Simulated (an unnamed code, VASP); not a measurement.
# CaC2 in two plane-wave programs, part 2 of 2

Aim: how closely do two programs agree when they are given the same cell, functional and k mesh?  The cell comes out of the VASP series on this material, whose earlier steps may have relaxed, scaled or displaced it; both programs get it as it stands.

VASP 6.6.1 and the unnamed code.

So far: Starting point; VASP: zone-centre phonons, PBEsol.

### 2. VASP: zone-centre phonons, PBEsol (continued)

Level of this step: PBEsol; plane waves and PAW (Ca_sv, C) (VASP).

Numbers of over 12 decimals in the logs are rounded to 6 here.

Parts of OUTCAR (step 2):

```text
ion  position               nearest neighbor table
   1  0.000  0.000  0.000-   2 2.57   3 2.57
   2  0.599  0.599  0.000-   3 1.26   1 2.57
   3  0.401  0.401  0.000-   2 1.26   1 2.57

  LATTYP: Found a body centered tetragonal cell.
 ALAT       =     3.8685980000
 C/A-ratio  =     1.6554374479

 Subroutine GETGRP returns: Found 16 space group operations
 (whereof 16 operations were pure point group operations)

The static configuration has the point symmetry D_4h.

 Found    244 irreducible k-points:

   k-points           NKPTS =    244   k-points in BZ     NKDIM =    244   number of bands    NBANDS=     15

   dimension x,y,z NGX =    32 NGY =   32 NGZ =   32
   dimension x,y,z NGXF=    64 NGYF=   64 NGZF=   64

   ENCUT  =  520.0 eV  38.22 Ry    6.18 a.u.   7.83  7.83  7.83*2*pi/ulx,y,z

   NELECT =      18.0000    total number of electrons

 k-points in reciprocal lattice and weights: Automatic mesh
   0.00000000  0.00000000  0.00000000       0.000
   0.07142857  0.00000000  0.00000000       0.003
   0.14285714 -0.00000000  0.00000000       0.003
   0.21428571  0.00000000 -0.00000000       0.003
   0.28571429  0.00000000  0.00000000       0.003
   0.35714286  0.00000000  0.00000000       0.003
   0.42857143  0.00000000 -0.00000000       0.003
   0.50000000  0.00000000 -0.00000000       0.001
   0.07142857  0.07142857  0.00000000       0.003
[...]
-0.42857143 -0.42857143  0.42857143       0.001
   0.50000000  0.50000000  0.50000000       0.000

 average (electrostatic) potential at core
       1 -46.1706       2 -51.2132       3 -51.2132

  Total       -0.4772533     -0.4772533     -0.7318406      0.0000000     -0.0000000      0.0000000
  in kB      -15.9557020    -15.9557020    -24.4671577      0.0000000     -0.0000000      0.0000000
  external PRESSURE =     -18.7928539 kB  Pullay stress =       0.0000000 kB

  energy-cutoff  :      520.00
  volume of cell :       47.92
      direct lattice vectors                 reciprocal lattice vectors
    -1.934299000  1.934299000  3.202111000     0.000000000  0.258491578  0.156146992
     1.934299000 -1.934299000  3.202111000     0.258491578  0.000000000  0.156146992
     1.934299000  1.934299000 -3.202111000     0.258491578  0.258491578  0.000000000

 POSITION                                       TOTAL-FORCE (eV/Angst)
 -----------------------------------------------------------------------------------
      0.00000      0.00000      0.00000        -0.000000     -0.000000     -0.000000
      0.00000      0.00000      3.83397         0.000000      0.000000     -0.005247
      0.00000      0.00000      2.57025        -0.000000     -0.000000      0.005247
 -----------------------------------------------------------------------------------
    total drift:                                0.000000      0.000000     -0.000000

 MACROSCOPIC STATIC DIELECTRIC TENSOR (including local field effects in DFT)
 ------------------------------------------------------
           3.711284     0.000000     0.000000
           0.000000     3.711284     0.000000
           0.000000     0.000000     4.822249
 ------------------------------------------------------

 PIEZOELECTRIC TENSOR (including local field effects)  for field in x, y, z        (C/m^2)
          XX          YY          ZZ          XY          YZ          ZX
  --------------------------------------------------------------------------------
  x     0.00000     0.00000     0.00000     0.00000     0.00000     0.00000
  y     0.00000     0.00000     0.00000     0.00000     0.00000     0.00000
  z     0.00000     0.00000     0.00000     0.00000     0.00000     0.00000

 BORN EFFECTIVE CHARGES (including local field effects) (in |e|, cummulative output)
 ---------------------------------------------------------------------------------
 ion    1
    1     2.36367    -0.00000     0.00000
    2    -0.00000     2.36367    -0.00000
    3     0.00000    -0.00000     2.03557
 ion    2
    1    -1.18183     0.00000     0.00000
    2     0.00000    -1.18183     0.00000
    3     0.00000    -0.00000    -1.01779
 ion    3
    1    -1.18183    -0.00000     0.00000
    2     0.00000    -1.18183     0.00000
    3     0.00000     0.00000    -1.01779

 Eigenvectors and eigenvalues of the dynamical matrix
 ----------------------------------------------------

   1 f  =   55.513237 THz   348.799955 2PiTHz 1851.722266 cm-1   229.584197 meV
             X         Y         Z           dx          dy          dz
      0.000000  0.000000  0.000000     0.000000   -0.000000   -0.000000
      0.000000  0.000000  3.833973     0.000000   -0.000000   -0.707107
      0.000000  0.000000  2.570249    -0.000000    0.000000    0.707107

   2 f  =    8.896392 THz    55.897679 2PiTHz  296.751694 cm-1    36.792504 meV
             X         Y         Z           dx          dy          dz
      0.000000  0.000000  0.000000    -0.000000   -0.000000   -0.000000
      0.000000  0.000000  3.833973    -0.706762    0.022064    0.000000
      0.000000  0.000000  2.570249     0.706762   -0.022064    0.000000

   3 f  =    8.896392 THz    55.897679 2PiTHz  296.751694 cm-1    36.792504 meV
             X         Y         Z           dx          dy          dz
      0.000000  0.000000  0.000000    -0.000000    0.000000    0.000000
      0.000000  0.000000  3.833973    -0.022064   -0.706762   -0.000000
      0.000000  0.000000  2.570249     0.022064    0.706762   -0.000000

   4 f  =    8.847463 THz    55.590249 2PiTHz  295.119594 cm-1    36.590150 meV
             X         Y         Z           dx          dy          dz
      0.000000  0.000000  0.000000     0.000000   -0.000000    0.612251
      0.000000  0.000000  3.833973    -0.000000    0.000000   -0.559083
      0.000000  0.000000  2.570249     0.000000   -0.000000   -0.559083

   5 f  =    6.527326 THz    41.012397 2PiTHz  217.728147 cm-1    26.994838 meV
             X         Y         Z           dx          dy          dz
      0.000000  0.000000  0.000000     0.611714   -0.033461   -0.000000
      0.000000  0.000000  3.833973    -0.558042    0.030526    0.000000
      0.000000  0.000000  2.570249    -0.558042    0.030526    0.000000

   6 f  =    6.527326 THz    41.012397 2PiTHz  217.728147 cm-1    26.994838 meV
             X         Y         Z           dx          dy          dz
      0.000000  0.000000  0.000000    -0.033461   -0.611714   -0.000000
      0.000000  0.000000  3.833973     0.030526    0.558042    0.000000
      0.000000  0.000000  2.570249     0.030526    0.558042    0.000000

   7 f/i=    0.000851 THz     0.005349 2PiTHz    0.028396 cm-1     0.003521 meV
             X         Y         Z           dx          dy          dz
      0.000000  0.000000  0.000000     0.000000    0.000000   -0.790663
      0.000000  0.000000  3.833973     0.000000    0.000000   -0.432927
      0.000000  0.000000  2.570249     0.000000    0.000000   -0.432927

   8 f/i=    0.003748 THz     0.023547 2PiTHz    0.125009 cm-1     0.015499 meV
             X         Y         Z           dx          dy          dz
      0.000000  0.000000  0.000000    -0.789557    0.035862   -0.000000
      0.000000  0.000000  3.833973    -0.432748    0.019656   -0.000000
      0.000000  0.000000  2.570249    -0.432748    0.019656   -0.000000

   9 f/i=    0.003748 THz     0.023547 2PiTHz    0.125009 cm-1     0.015499 meV
             X         Y         Z           dx          dy          dz
      0.000000  0.000000  0.000000     0.035862    0.789557    0.000000
      0.000000  0.000000  3.833973     0.019656    0.432748    0.000000
      0.000000  0.000000  2.570249     0.019656    0.432748    0.000000

 MACROSCOPIC STATIC DIELECTRIC TENSOR IONIC CONTRIBUTION
 ------------------------------------------------------
           8.051335     0.000000     0.000000
           0.000000     8.051335     0.000000
           0.000000     0.000000     3.252003
 ------------------------------------------------------

 ELASTIC MODULI CONTR FROM IONIC RELAXATION (kBar)
 Direction    XX          YY          ZZ          XY          YZ          ZX
 --------------------------------------------------------------------------------
 XX          -1.0819     -1.0819     59.8781      0.0000     -0.0000      0.0000
 YY          -1.0819     -1.0819     59.8781      0.0000     -0.0000      0.0000
 ZZ          59.8781     59.8781  -3314.0937      0.0000      0.0000     -0.0000
 XY           0.0000      0.0000      0.0000      0.0000      0.0000      0.0000
 YZ          -0.0000     -0.0000      0.0000      0.0000   -116.1339      0.0000
 ZX           0.0000      0.0000     -0.0000      0.0000      0.0000    -91.6106
 --------------------------------------------------------------------------------

 PIEZOELECTRIC TENSOR IONIC CONTR  for field in x, y, z        (C/m^2)
          XX          YY          ZZ          XY          YZ          ZX
  --------------------------------------------------------------------------------
  x    -0.00000    -0.00000     0.00000     0.00000     0.00000     0.00000
  y     0.00000     0.00000    -0.00000     0.00000    -0.00000     0.00000
  z     0.00000     0.00000    -0.00000     0.00000     0.00000     0.00000
```

The gap is read on the k-mesh alone, so it is an upper bound where the band edges lie off the mesh. Energies printed during the response cycles are not total energies of the cell. The dielectric response converges more slowly with the mesh than energies do, so tensor and charges may still move on a finer one. The PAW data sets were made with PBE, which is usual practice but a small mismatch for other functionals.

### 3. The unnamed code: zone-centre phonons, PBEsol

The unnamed code runs on its default PAW (the set named soft_2) files.

The same cell, functional and mesh now go to the unnamed code, which takes its cutoff from its data sets.

input.yaml reads:

```yaml
crystal:
  lattice:
    - [-1.934299, 1.934299, 3.202111]
    - [1.934299, -1.934299, 3.202111]
    - [1.934299, 1.934299, -3.202111]
  atoms:
    - { symbol: Ca, position: [0.0, 0.0, 0.0] }
    - { symbol: C, position: [0.5986632771, 0.5986632771, 0.0] }
    - { symbol: C, position: [0.4013367229, 0.4013367229, 0.0] }
hamiltonian:
  xc: pbesol
  pseudopotentials: { kind: paw }
kpoints:
  mp_grid: { grid: [14, 14, 14] }
scf:
  occupations: { method: fixed }
phonons:
  method: dfpt
  qpoints: [[0, 0, 0]]
  dielectric: true
  rigid_motions: translations
```

Launch:

```
$ dft run input.yaml --threads 4 --pin off --max-ram 9216MiB --backend cpu --events-out ev --progress --plain --runs-dir out
```

Log:

```text
Engine: dft, aarch64-unknown-linux-gnu
Pseudopotentials: kind: paw
Pseudopotential: Ca, paw, valence charge 10, recommended cutoff 420 eV (normal), Ca.paw
Pseudopotential: C, paw, valence charge 4, recommended cutoff 420 eV (normal), C.paw
Functional definition: PBEsol
  exchange = pbesol_x
  correlation = pbesol_c
Crystal: 3 atoms, lattice volume = 47.923 Å³
Basis set: ecut = 420 eV, 943 PW (Γ), exchange–correlation on 60×60×60 points (8 copies of the dense FFT grid, shifted against one another)
Bands: 13, of which v1, the nominal top of the filled ones, is band 9 counted from 1 (8 counted from 0)
Symmetry: 16 space group operations
k-points: 744 of 2744 (irreducible under 2 space group operations, time reversal used)
Non-local potential: Ca, projectors of the file, l = 0: 3, l = 1: 2, l = 2: 2
Non-local potential: C, projectors of the file, l = 0: 2, l = 1: 2, l = 2: 1
PAW form: soft (Blöchl's): semilocal exchange-correlation on the pseudo side does not see the compensation charge
PAW frozen core: Ca, regenerated for the run's functional, and the local potential with it (the file was generated under x = pbe(κ = 0.804, μ = 0.219515), c = pbe(β = 0.066725))
PAW frozen core: C, regenerated for the run's functional, and the local potential with it (the file was generated under x = pbe(κ = 0.804, μ = 0.219515), c = pbe(β = 0.066725))
PAW one-centre angular grid: Ca, 110 points (default); XC on 64 Gauss nodes
PAW one-centre angular grid: C, 110 points (default); XC on 64 Gauss nodes
Initial density: superposition of atomic densities (neutral atoms: chi_scale 0, normalization atom), corrected by the library's trained network
Initial wavefunctions: pseudopotential atomic-orbital guess
Functional: x = pbesol(κ = 0.804, μ = 0.123457), c = pbesol(β = 0.046)
SCF iter   1: F=—  HF=-2286.885622 eV  |F-HF|=—  |Δ(HF+E_count)|=         —  Δρ=6.03e-3  dr2=2.17e-2  ethr=1.77e-3  ⟨swp⟩=4.2  Hψ=52331  notcnv=0  defer=423
preconditioner: auto → none  [insulator: Δε(μ)=1.085 eV  Ē_g=15.335 eV  n_scr=14 (ndim 8)  ℏωp=21.5 eV  f_vac=0.000  ε∞_Penn≈3.0]
SCF iter   2: F=—  HF=-2286.878659 eV  |F-HF|=—  |Δ(HF+E_count)|=   6.96e-3  Δρ=1.54e-3  dr2=7.13e-4  ethr=1.20e-4  ⟨swp⟩=2.1  Hψ=19801  notcnv=0  defer=1479
SCF iter   3: F=—  HF=-2286.878808 eV  |F-HF|=—  |Δ(HF+E_count)|=   1.49e-4  Δρ=6.58e-4  dr2=1.31e-4  ethr=3.96e-6  ⟨swp⟩=2.0  Hψ=17137  notcnv=0  defer=1485
SCF iter   4: F=—  HF=-2286.878905 eV  |F-HF|=—  |Δ(HF+E_count)|=   9.77e-5  Δρ=1.78e-4  dr2=7.36e-6  ethr=7.27e-7  ⟨swp⟩=2.0  Hψ=12648  notcnv=0  defer=217
SCF iter   5: F=—  HF=-2286.878913 eV  |F-HF|=—  |Δ(HF+E_count)|=   7.97e-6  Δρ=2.33e-5  dr2=3.76e-7  ethr=4.09e-8  ⟨swp⟩=2.1  Hψ=13391  notcnv=0  defer=8
SCF iter   6: F=—  HF=-2286.878912 eV  |F-HF|=—  |Δ(HF+E_count)|=   1.56e-6  Δρ=3.46e-6  dr2=2.01e-9  ethr=2.09e-9  ⟨swp⟩=2.5  Hψ=15185  notcnv=0  defer=5
SCF iter   7: F=—  HF=-2286.878912 eV  |F-HF|=—  |Δ(HF+E_count)|=   2.37e-9  Δρ=7.22e-7  dr2=1.36e-10  ethr=1.00e-12  ⟨swp⟩=8.3  Hψ=63265  notcnv=0
SCF iter   8: F=-2286.878912 eV  HF=-2286.878912 eV  |F-HF|=1.09e-11  |Δ(HF+E_count)|=  5.00e-12  Δρ=1.86e-7  dr2=1.59e-11  ethr=1.00e-12  ⟨swp⟩=6.0  Hψ=41511  notcnv=0
SCF 1 converged in 8 iterations: F = -2286.878912 eV  dr2 = 1.59e-11
  greatest PAW one-centre occupation: 0.995 electrons in one spin orbital (limit 2), on the Ca atom at site 0 (counted from 0), in its partial waves of l = 0
NSCF: frozen V_eff on 3 k-points
DFPT response loops at Γ: preconditioner auto → none (the input reference at scf.mixing.eps_inf says where Resta's filter doesn't serve); β = 0.50; Broyden in place of MSR1
── the response to a field inside a basis, on 14×14×14 k-points: an SCF that follows is theirs, and a resumed run solves both again ──
Bands: 10, of which v1, the nominal top of the filled ones, is band 9 counted from 1 (8 counted from 0)
k-points: 240 of 2744
Initial density: handed on by an earlier stage of this run
Initial wavefunctions: pseudopotential atomic-orbital guess (no wavefunctions were taken with the density)
Eigensolver: Dense (240 Hₖ)
SCF iter   1: F=—  HF=-2286.879264 eV  |F-HF|=—  |Δ(HF+E_count)|=         —  Δρ=2.26e-4  dr2=4.21e-6  ethr=1.00e-1
preconditioner: auto → none  [insulator: Δε(μ)=1.239 eV  Ē_g=13.536 eV  n_scr=14 (ndim 8)  ℏωp=21.5 eV  f_vac=0.000  ε∞_Penn≈3.5]
SCF iter   2: F=—  HF=-2286.879267 eV  |F-HF|=—  |Δ(HF+E_count)|=   2.46e-6  Δρ=1.10e-4  dr2=9.53e-7  ethr=2.34e-8
SCF iter   3: F=—  HF=-2286.879268 eV  |F-HF|=—  |Δ(HF+E_count)|=   1.01e-6  Δρ=2.83e-5  dr2=2.30e-7  ethr=5.29e-9
SCF iter   4: F=-2286.879268 eV  HF=-2286.879268 eV  |F-HF|=4.08e-10  |Δ(HF+E_count)|=   1.76e-8  Δρ=2.29e-6  dr2=9.67e-10  ethr=1.28e-9
SCF 1 converged in 4 iterations: F = -2286.879268 eV  dr2 = 9.67e-10
DFPT response loops at Γ: mixed as the last ones told, above
SCF converged after 8 iterations
Free energy (F): -2286.878912 eV
Harris-Foulkes:  -2286.878912 eV  (|F-HF|=1.09e-11)
Internal energy: -2286.878912 eV  (E = F + TS)
E sigma→0 (E₀):  -2286.878912 eV
Fermi energy:    4.849694 eV
--- Per-component energies (eV) ---
  E_band       = -151.712731
  E_kinetic    = 449.219713
  E_local      = -955.527943  (includes V_loc(G=0)·N_el)
  E_nonlocal   = 120.571119
  E_hartree    = 298.643466
  E_xc         = -229.125619
  E_vxc        = -286.070455  (∫ρ·V_xc dr)
  E_paw        = -1026.576632  (= ΣΔE_a)
  E_vpaw       = -77.192034  (= ΣTr[D̂ρ^β])
  E_aug_tail   = 0.000008  (compensation charges beyond the density's cutoff)
  E_ewald      = -944.244020
  E_core_change = 0.160995  (= ΣΔE_core)
  E_smearing   = -0.000000  (= −TS)
  E_closure    = 0.000000  (closes the sum)
  Σ components = -2286.878912   (vs F -2286.878912, Δ=0.00e0)
--- Band table (eV; the first three rows and the last of 744) ---
  k-point 0: bands = [... 5 lower, 2.1419, 2.5959, 3.9160, 3.9160, 7.9856, 7.9856, 9.1769, 10.0059]
  k-point 1: bands = [... 5 lower, 2.1174, 2.5291, 3.8085, 3.8642, 7.8453, 8.1967, 9.3484, 10.1774]
  k-point 2: bands = [... 5 lower, 2.0300, 2.3640, 3.6289, 3.7363, 7.4910, 8.7835, 9.8158, 10.4512]
  k-point 743: bands = [... 5 lower, 0.2925, 3.2740, 3.2740, 4.8444, 8.0346, 10.6996, 11.1642, 11.5336]
--- Phonons (Γ-DFPT): 4 representative perturbations + reference, on 744 of 2744 k-points (Σ response iterations 12) ---
  k mesh reduced under 2 symmetry operations, with k and −k counted as one. Each operation leaves every solved perturbation unchanged. A smaller set is not considered because the run solves the response to a homogeneous field
  ASR residual: 1.551e-4 → 0.000e0 eV/Å²; symmetrization residual: 1.823e-6 eV/Å²
  ASR residual per site (eV/Å²): 1.55e-4 1.49e-4 1.49e-4
  Γ frequencies (cm⁻¹): 0.00 0.00 0.00 215.79 215.79 292.20 306.44 306.44 1840.81
  ε∞ (high-frequency dielectric tensor):
        3.707898     0.000000     0.000000
        0.000000     3.707898    -0.000000
        0.000000    -0.000000     4.827115
  ε⁰ (static dielectric tensor: ions relaxed, cell fixed):
       11.890142     0.000000    -0.000000
        0.000000    11.890142    -0.000000
       -0.000000    -0.000000     8.150239
  ε⁰ − ε∞ (ionic part):
        8.182244     0.000000    -0.000000
        0.000000     8.182244    -0.000000
       -0.000000    -0.000000     3.323124
  softest optical mode at Γ: 215.79 cm⁻¹; the repairs (sum rule, projections) moved no ω² at Γ by more than (1.94 cm⁻¹)²
  Born effective charges Z* (e; rows j = field, columns β = displacement):
    site 0:
         2.36081    0.00000    0.00000
         0.00000    2.36081   -0.00000
        -0.00000   -0.00000    2.03728
    site 1:
        -1.18040   -0.00000   -0.00000
        -0.00000   -1.18040    0.00000
        -0.00000    0.00000   -1.01864
    site 2:
        -1.18040   -0.00000   -0.00000
        -0.00000   -1.18040   -0.00000
         0.00000   -0.00000   -1.01864
  Z* charge neutrality: 1.440e-3 e pre-enforcement
  solved inside a basis spanned on kpoints, on 14×14×14 k-points, its susceptibility summed on 16×16×18: ε∞ is read to err by 1.2e-2, Z* by 1.1e-2 e (field_mesh: kpoints solves on kpoints); Z* is corrected for what the basis lacks
  optical modes at Γ without the LO–TO term, one row a degenerate level:
      ω (cm⁻¹)  modes    IR ((D/Å)²/amu)
        215.79      2            17.1221
        292.20      1             6.3754
        306.44      2             0.0000
       1840.81      1             0.0000
  optical modes at Γ + LO–TO along q̂ = [1.0000, 0.0000, 0.0000]:
      ω (cm⁻¹)  modes    IR ((D/Å)²/amu)
        215.79      1             8.5610
        292.20      1             6.3754
[...]
optical modes at Γ + LO–TO along q̂ = [0.0000, 1.0000, 0.0000]:
      ω (cm⁻¹)  modes    IR ((D/Å)²/amu)
[...]
292.20      1             6.3754
        306.44      2             0.0000
        386.42      1             8.5610
       1840.81      1             0.0000
  optical modes at Γ + LO–TO along q̂ = [0.0000, 0.0000, 1.0000]:
      ω (cm⁻¹)  modes    IR ((D/Å)²/amu)
        215.79      2            17.1221
        306.44      2             0.0000
        379.69      1             6.3754
       1840.81      1             0.0000
--- Phonons (arbitrary-q DFPT): 1 explicit q-point ---
  q = [0, 0, 0] (of the zone-centre solve; hermiticity 4.61e-8, symmetrization 5.04e-9): -0.00 -0.00 0.00 215.79 215.79 292.20 306.44 306.44 1840.81
  sum rule: each row above includes the acoustic sum rule's correction from the zone centre's row sums; it moved no ω² by more than (1.84 cm⁻¹)²
```

Wall time 1.8 min (4 threads of Arm Neoverse V1, shared host); peak memory 1.9 GiB; 6.8 min of CPU time.

In the SCF lines HF is the Harris–Foulkes energy and dr2 the Hartree energy of the density residual, in eV; the loop may stop once dr2 is under the threshold and the program's other checks hold. Hψ counts applications of the Hamiltonian.

### 4. Comparison

Known differences besides the PAW data sets themselves: the cutoff is 420 eV in the unnamed code and 520 eV in VASP; the unnamed code makes its cores anew for this functional, VASP keeps those of its PBE data sets; VASP leaves aspherical gradient terms in its spheres out (LASPH is not set), the unnamed code keeps them. Total energies have different zeros and are not compared.

Both answers:

```
                                     quantity  unnamed   VASP  difference
                                        ε∞ xx    3.71    3.71     -0.09 %
                                        ε∞ yy    3.71    3.71     -0.09 %
                                        ε∞ zz    4.83    4.82     +0.10 %
Born charge of Ca1 (mean of the diagonal) (e)    2.25    2.25        0.00
 Born charge of C2 (mean of the diagonal) (e)   -1.13   -1.13        0.00
                           mode 4 to 5 (cm⁻¹)   215.8   217.7     -0.89 %
                                mode 6 (cm⁻¹)   292.2   295.1     -0.99 %
                           mode 7 to 8 (cm⁻¹)   306.4   296.8     +3.26 %
                                mode 9 (cm⁻¹)  1840.8  1851.7     -0.59 %
```

### 5. What came out

| Quantity | Value |
| --- | --- |
| difference in mode 7 to 8 (zone-centre phonons, PBEsol) | 3.3 % |

**Reading.** The difference in mode 7 to 8 is 3.3 % (zone-centre phonons, PBEsol), beyond the 3 % picked in this series as the mark of a large difference. 1 further run on this material is not shown. How closely two codes agree says nothing of how well the functional describes the real material.

[Lines on the potential files, build, host, timing and source positions are cut from VASP's logs without a mark.]

[Logs are printed without paths, hosts, clocks, repeated set-up lines and the standing remarks that a program may print on its own settings, such as how far it seeks lower states.]

[Hosts, paths, dates, database ids (printed as entryN), source tags and the programs' standing remarks are cut or masked in the printed files.]
